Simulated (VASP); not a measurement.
# A VASP study of IrCl2 (BLYP + D3(BJ)): structure first, properties next

Wanted: the relaxed cell of IrCl2 and its properties. The steps: rough relaxation of the start cell, full relaxation (BLYP + D3(BJ)), density, ELF and potential (BLYP + D3(BJ)), band structure (BLYP + D3(BJ)), density of states (BLYP + D3(BJ)) and bands along the symmetry lines (r2SCAN). The cell is invented: other elements were put on sites of a known structure type. It may not be a known or stable phase.

Program: VASP 6.6.1. Level of theory: BLYP with D3(BJ), no spin polarisation; plane waves and PAW (Ir, Cl), in the first sound run; inputs show where later runs differ. Results are calculated unless marked as measured.

The database entry behind the starting cell differs from later determinations by our own check (c about 0.7 % long), so it need not match the best structure at ambient conditions.

## (1) Set-up

Before any relaxation, the start is as follows. It takes space group P-3m1 (No. 164, trigonal). Conventional cell: a = 3.735 Å, b = 3.735 Å, c = 5.124 Å, α = 90.00°, β = 90.00°, γ = 120.00°. Nearest to Ir lie 6 Cl at 2.51 Å. Nearest to Cl lie 3 Ir at 2.51 Å. Farther neighbours and most contacts between anions are not listed.

As a file:

```cif
data_structure
_symmetry_space_group_name_H-M 'P-3m1'
_symmetry_Int_Tables_number 164
_cell_length_a 3.7349
_cell_length_b 3.7349
_cell_length_c 5.1240
_cell_angle_alpha 90.000
_cell_angle_beta 90.000
_cell_angle_gamma 120.000
_cell_volume 61.90
loop_
_atom_site_label
_atom_site_type_symbol
_atom_site_symmetry_multiplicity
_atom_site_Wyckoff_symbol
_atom_site_fract_x
_atom_site_fract_y
_atom_site_fract_z
_atom_site_occupancy
Ir1 Ir 1 a 0.00000 0.00000 0.00000 1
Cl1 Cl 2 d 0.33333 0.66667 0.25000 1
```

## (2) Rough relaxation of the start cell

The start is only an estimate, so a cheap relaxation brings it near a minimum before any careful run. BLYP comes from molecular chemistry and underbinds dense solids. A dispersion term adds the long-range attraction that semilocal functionals lack. D3 with Becke-Johnson damping keeps a finite attraction at short range.

Contents of INCAR:

```
SYSTEM = IrCl2
PREC = Normal
ENCUT = 400
EDIFF = 1E-05
NELM = 60
ISMEAR = 0
SIGMA = 0.05
LREAL = .FALSE.
ALGO = Fast
GGA = B5
ALDAX = 1
AGGAX = 1
AGGAC = 1
ALDAC = 0
IVDW = 12
VDW_S6 = 1
VDW_S8 = 2.6996
VDW_A1 = 0.4298
VDW_A2 = 4.2359
NBANDS = 17
LORBIT = 11
LWAVE = .FALSE.
LCHARG = .FALSE.
IBRION = 2
NSW = 40
ISIF = 3
EDIFFG = -0.04
```

Contents of POSCAR:

```
IrCl2
1.0
    3.7348947200      0.0000000000      0.0000000000
   -1.8674473600      3.2345137000      0.0000000000
    0.0000000000      0.0000000000      5.1239954200
Ir Cl
1 2
Direct
    0.0000000000      0.0000000000      0.0000000000
    0.3333333300      0.6666666700      0.2500000000
    0.6666666700      0.3333333300      0.7500000000
```

Contents of KPOINTS:

```
Automatic mesh
0
Gamma
5 5 3
0 0 0
```

PAW data sets: Ir and Cl (PBE family, release 64).

Launch:

```console
$ mpirun -np 1 vasp_std
```

Log:

```text
[banner, memory and clock lines left out]
running    1 mpi-ranks, on    1 nodes
 distrk:  each k-point on    1 cores,    1 groups
 distr:  one band on    1 cores,    1 groups

 POSCAR found type information on POSCAR IrCl
 POSCAR found :  2 types and       3 ions
|                                                                             |
|               ----> ADVICE to this user running VASP <----                  |
|                                                                             |
|     You enforced a specific xc type in the INCAR file but a different       |
|     [... a line on the potential file left out ...]
|     I HOPE YOU KNOW WHAT YOU ARE DOING!                                     |
|                                                                             |

 LDA part: xc-table for (Slater(with rela. corr.)+VWN5), standard interpolation
 POSCAR, INCAR and KPOINTS ok, starting setup
 FFT: planning ... GRIDC
 FFT: planning ... GRID_SOFT
 FFT: planning ... GRID
 WAVECAR not read
 entering main loop
       N       E                     dE             d eps       ncg     rms          rms(c)
DAV:   1     0.161816675198E+03    0.16182E+03   -0.89366E+03   416   0.952E+02
DAV:   2     0.437980739791E+00   -0.16138E+03   -0.15539E+03   469   0.272E+02
DAV:   3    -0.104352600330E+02   -0.10873E+02   -0.10673E+02   516   0.741E+01
DAV:   4    -0.106133194648E+02   -0.17806E+00   -0.17653E+00   525   0.113E+01
DAV:   5    -0.106179651020E+02   -0.46456E-02   -0.46447E-02   550   0.161E+00    0.139E+01
RMM:   6    -0.102921228707E+02    0.32584E+00   -0.94840E-01   408   0.741E+00    0.901E+00
RMM:   7    -0.103007425910E+02   -0.86197E-02   -0.12158E-01   408   0.355E+00    0.392E+00
RMM:   8    -0.103131689146E+02   -0.12426E-01   -0.10129E-01   434   0.186E+00    0.299E-01
RMM:   9    -0.103143266708E+02   -0.11578E-02   -0.15120E-02   451   0.835E-01    0.300E-01
RMM:  10    -0.103144502554E+02   -0.12358E-03   -0.18160E-03   450   0.298E-01    0.221E-01
RMM:  11    -0.103147317794E+02   -0.28152E-03   -0.20474E-03   408   0.373E-01    0.101E-01
RMM:  12    -0.103145171984E+02    0.21458E-03   -0.29248E-04   408   0.210E-01    0.469E-02
RMM:  13    -0.103144935684E+02    0.23630E-04   -0.63283E-05   370   0.567E-02    0.316E-02
RMM:  14    -0.103144805753E+02    0.12993E-04   -0.85366E-05   385   0.693E-02    0.166E-02
RMM:  15    -0.103144794363E+02    0.11390E-05   -0.11181E-05   265   0.373E-02
   1 F= -.12287552E+02 E0= -.12284590E+02  d E =-.122876E+02
 curvature:   0.00 expect dE= 0.000E+00 dE for cont linesearch  0.000E+00
 trial: gam= 0.00000 g(F)=  0.894E-02 g(S)=  0.584E-01 ort = 0.000E+00 (trialstep = 0.100E+01)
 search vector abs. value=  0.674E-01
 bond charge predicted
       N       E                     dE             d eps       ncg     rms          rms(c)
DAV:   1    -0.105783313771E+02   -0.26385E+00   -0.10952E+01   421   0.313E+01    0.445E+00
RMM:   2    -0.102496095012E+02    0.32872E+00   -0.68856E-01   408   0.689E+00    0.186E+00
RMM:   3    -0.102097756598E+02    0.39834E-01   -0.35436E-01   408   0.361E+00    0.102E+00
RMM:   4    -0.102102228510E+02   -0.44719E-03   -0.35659E-02   418   0.170E+00    0.669E-01
RMM:   5    -0.102106854617E+02   -0.46261E-03   -0.71768E-03   413   0.812E-01    0.156E-01
RMM:   6    -0.102108083507E+02   -0.12289E-03   -0.32904E-03   467   0.439E-01    0.683E-02
RMM:   7    -0.102108420285E+02   -0.33678E-04   -0.54425E-04   466   0.161E-01    0.468E-02
RMM:   8    -0.102108452288E+02   -0.32003E-05   -0.51511E-05   334   0.538E-02
   2 F= -.12297707E+02 E0= -.12294643E+02  d E =-.101547E-01
[... from here on, the cycles between the ionic steps are left out ...]
   3 F= -.12307870E+02 E0= -.12304865E+02  d E =-.203182E-01
   4 F= -.12311883E+02 E0= -.12309465E+02  d E =-.401323E-02
   5 F= -.12319677E+02 E0= -.12317374E+02  d E =-.118070E-01
   6 F= -.12320940E+02 E0= -.12318026E+02  d E =-.130699E-01
   7 F= -.12321355E+02 E0= -.12318325E+02  d E =-.134849E-01
   8 F= -.12320746E+02 E0= -.12318480E+02  d E =-.128754E-01
   9 F= -.12321416E+02 E0= -.12318436E+02  d E =-.135457E-01
  10 F= -.12321414E+02 E0= -.12318686E+02  d E =-.135435E-01
  11 F= -.12321452E+02 E0= -.12318567E+02  d E =-.135813E-01
  12 F= -.12321434E+02 E0= -.12318491E+02  d E =-.135638E-01
  13 F= -.12321797E+02 E0= -.12318917E+02  d E =-.363207E-03
  14 F= -.12321806E+02 E0= -.12318921E+02  d E =-.372342E-03
  15 F= -.12321974E+02 E0= -.12319106E+02  d E =-.167388E-03
 trial-energy change:   -0.000167  1 .order   -0.000169   -0.000205   -0.000132
 step:   0.7133(harm=  0.7133)  dis= 0.00593  next Energy=   -12.322095 (dE=-0.289E-03)
 bond charge predicted
       N       E                     dE             d eps       ncg     rms          rms(c)
DAV:   1    -0.102258368958E+02    0.44427E-02   -0.82621E-02   448   0.200E+00    0.195E-01
RMM:   2    -0.102255561448E+02    0.28075E-03   -0.42067E-03   408   0.556E-01    0.736E-02
RMM:   3    -0.102255377600E+02    0.18385E-04   -0.87084E-04   415   0.250E-01    0.481E-02
RMM:   4    -0.102255407391E+02   -0.29791E-05   -0.21109E-04   413   0.124E-01    0.367E-02
RMM:   5    -0.102255431396E+02   -0.24005E-05   -0.44398E-05   348   0.575E-02
  16 F= -.12322122E+02 E0= -.12319289E+02  d E =-.315279E-03
 curvature:  -1.64 expect dE=-0.582E-03 dE for cont linesearch -0.111E-04
 trial: gam=-0.19173 g(F)=  0.418E-04 g(S)=  0.312E-03 ort = 0.159E-03 (trialstep = 0.345E+00)
 search vector abs. value=  0.430E-03
 reached required accuracy - stopping structural energy minimisation
```

Run time: 2.2 min. Hardware: 1 MPI rank of AMD EPYC 7R43, shared host; peak memory 0.11 GiB.

The logs omit lines about the potential files and the build; timing stands in the text.

Parts of OUTCAR (step 2):

```text
ion  position               nearest neighbor table
   1  0.000  0.000  0.000-   2 2.51   3 2.51   2 2.51   3 2.51   3 2.51   2 2.51
   2  0.333  0.667  0.250-   1 2.51   1 2.51   1 2.51
   3  0.667  0.333  0.750-   1 2.51   1 2.51   1 2.51

  LATTYP: Found a hexagonal cell.
 ALAT       =     3.7348947200
 C/A-ratio  =     1.3719249950

 Subroutine GETGRP returns: Found 12 space group operations
 (whereof 12 operations were pure point group operations)

The static configuration has the point symmetry D_3d.

 Found     12 irreducible k-points:

   k-points           NKPTS =     12   k-points in BZ     NKDIM =     12   number of bands    NBANDS=     17

   dimension x,y,z NGX =    18 NGY =   18 NGZ =   28
   dimension x,y,z NGXF=    36 NGYF=   36 NGZF=   56

   ENCUT  =  400.0 eV  29.40 Ry    5.42 a.u.   6.09  6.09  8.36*2*pi/ulx,y,z

   NELECT =      23.0000    total number of electrons

 k-points in reciprocal lattice and weights: Automatic mesh
   0.00000000  0.00000000  0.00000000       0.013
   0.20000000  0.00000000  0.00000000       0.080
   0.40000000  0.00000000  0.00000000       0.080
   0.20000000  0.20000000  0.00000000       0.080
   0.40000000  0.20000000  0.00000000       0.080
   0.00000000  0.00000000  0.33333333       0.027
   0.20000000  0.00000000  0.33333333       0.080
   0.00000000  0.20000000  0.33333333       0.080
   0.40000000  0.00000000  0.33333333       0.080
   0.00000000  0.40000000  0.33333333       0.080
   0.20000000  0.20000000  0.33333333       0.160
   0.40000000  0.20000000  0.33333333       0.160

 Edisp (eV)   -2.09169

 average (electrostatic) potential at core
       1 -52.6259       2 -91.2689       3 -91.2689

 E-fermi :   6.3222

 k-point     1 :       0.0000    0.0000    0.0000
  band No.  band energies     occupation
    ...
      7       1.9504      2.00000
      8       3.0176      2.00000
      9       3.7497      2.00000
     10       3.7497      2.00000
     11       4.6990      2.00000
     12       6.6452      0.00000
     13       6.6452      0.00000
     14       8.3489      0.00000
     15       9.8799      0.00000
     16      13.5148      0.00000
    ...

 k-point     2 :       0.2000    0.0000    0.0000
  band No.  band energies     occupation
    ...
      7       1.3564      2.00000
      8       2.4433      2.00000
      9       3.9197      2.00000
     10       4.2066      2.00000
     11       4.8358      2.00000
     12       6.5375      0.00000
     13       6.6301      0.00000
     14       9.5365      0.00000
     15      11.2280      0.00000
     16      12.6471      0.00000
    ...

 k-point     3 :       0.4000    0.0000    0.0000
  band No.  band energies     occupation
    ...
      7       0.6190      2.00000
      8       1.2520      2.00000
      9       3.8337      2.00000
     10       4.3415      2.00000
     11       4.4569      2.00000
     12       6.4998      0.00000
     13       6.9907      0.00000
     14      10.3322      0.00000
     15      11.8577      0.00000
     16      13.9482      0.00000
    ...

 Edisp (eV)   -2.09658

  Total       0.09426     0.09426     0.04063     0.00000     0.00000     0.00000
  in kB       2.57408     2.57408     1.10943     0.00000     0.00000     0.00000
  external pressure =        2.09 kB  Pullay stress =        0.00 kB

  energy-cutoff  :      400.00
  volume of cell :       58.67
      direct lattice vectors                 reciprocal lattice vectors
     3.765840674 -0.000000000 -0.000000000     0.265544957  0.153312453 -0.000000000
    -1.882920337  3.261313682 -0.000000000     0.000000000  0.306624906 -0.000000000
     0.000000000  0.000000000  4.777229056     0.000000000  0.000000000  0.209326366

 POSITION                                       TOTAL-FORCE (eV/Angst)
 -----------------------------------------------------------------------------------
      0.00000      0.00000      0.00000         0.000000      0.000000      0.000000
     -0.00000      2.17421      1.19349         0.000000      0.000000      0.020804
      1.88292      1.08710      3.58374        -0.000000     -0.000000     -0.020804
 -----------------------------------------------------------------------------------
    total drift:                               -0.000000      0.000000     -0.000000

  FREE ENERGIE OF THE ION-ELECTRON SYSTEM (eV)
  ---------------------------------------------------
  free  energy   TOTEN  =       -12.3221216965 eV

  energy  without entropy=      -12.3164567497  energy(sigma->0) =      -12.31928922

 reached required accuracy - stopping structural energy minimisation

 total charge
# of ion       s       p       d       tot
------------------------------------------
    1        0.463   0.395   7.142   8.000
    2        1.633   3.428   0.000   5.060
    3        1.633   3.428   0.000   5.060
--------------------------------------------------
tot          3.728   7.251   7.142  18.121

[... 3 further parts left out ...]
```

This run has no spin polarisation, although Ir can carry a moment. Its electron count is odd, so without a moment it is a metal by construction. The k-mesh is coarse for a metal. LASPH is off, so gradient terms of the non-spherical density inside the spheres are left out; for open d or f shells this can shift gaps and moments. This relaxation is a rough one on cheap settings, only to bring the start near its minimum. The PAW data sets were made with PBE, which is usual practice but a small mismatch for other functionals. The run keeps the 12 symmetry operations of its start, so it cannot find a distortion of lower symmetry.

The steps of the relaxation:

```
step  energy less that of the first step (eV)  largest force (eV/Å)  pressure (GPa)  volume (Å³)
   1                                   0.0000                0.3045           -2.82        61.90
   2                                  -0.0102                0.2665            2.38        58.71
   3                                  -0.0203                0.0094            0.07        59.99
   4                                  -0.0243                0.0153            0.04        59.90
   5                                  -0.0321                0.0455           -0.07        59.59
   6                                  -0.0334                0.0564           -0.14        59.42
   7                                  -0.0338                0.0584           -0.15        59.29
   8                                  -0.0332                0.0716           -0.25        59.03
   9                                  -0.0339                0.0505           -0.16        59.26
  10                                  -0.0339                0.0572           -0.20        59.16
  11                                  -0.0339                0.0502           -0.14        59.22
  12                                  -0.0339                0.0421           -0.19        59.24
  13                                  -0.0342                0.0668            0.26        58.82
  14                                  -0.0343                0.0671            0.28        58.84
  15                                  -0.0344                0.0408            0.21        58.78
  16                                  -0.0346                0.0208            0.21        58.67
```

```
conventional cell, symmetrised  before  after  change
                         a (Å)   3.735  3.766  +0.8 %
                         b (Å)   3.735  3.766  +0.8 %
                         c (Å)   5.124  4.777  -6.8 %
              volume (Å³/atom)   20.63  19.56  -5.2 %
```

The relaxed structure:

```cif
data_structure
_symmetry_space_group_name_H-M 'P 1'
_symmetry_Int_Tables_number 1
_cell_length_a 3.7658
_cell_length_b 3.7658
_cell_length_c 4.7772
_cell_angle_alpha 90.000
_cell_angle_beta 90.000
_cell_angle_gamma 120.000
_cell_volume 58.67
loop_
_atom_site_label
_atom_site_type_symbol
_atom_site_fract_x
_atom_site_fract_y
_atom_site_fract_z
_atom_site_occupancy
Ir1 Ir 0.00000 0.00000 0.00000 1
Cl2 Cl 0.33333 0.66667 0.24983 1
Cl3 Cl 0.66667 0.33333 0.75017 1
```

Numbers from this step:

```
electrons                       : 23
bands                           : 17
irreducible k-points            : 12
symmetry operations             : 12
free energy (TOTEN)             : -12.32 eV
energy at zero smearing         : -12.32 eV
Fermi energy                    : 6.322 eV
pressure                        : 0.2086 GPa
metallic                        : yes
SCF cycles over all ionic steps : 108
```

It ends with a largest force of 0.021 eV/Å and a pressure of 0.21 GPa.

[end of part 1 of 4]

[Lines on the potential files, build, host, timing and source positions are cut from VASP's logs without a mark.]

[Logs are printed without paths, hosts, clocks, repeated set-up lines and the standing remarks that a program may print on its own settings, such as how far it seeks lower states.]

[Hosts, paths, dates, database ids (printed as entryN), source tags and the programs' standing remarks are cut or masked in the printed files.]

[A measured line is paired with the nearest computed mode of its activity, which favours agreement.]

[In band tables of VASP the shares of atoms and orbitals are scaled to a sum of 1 inside the atoms' spheres.]
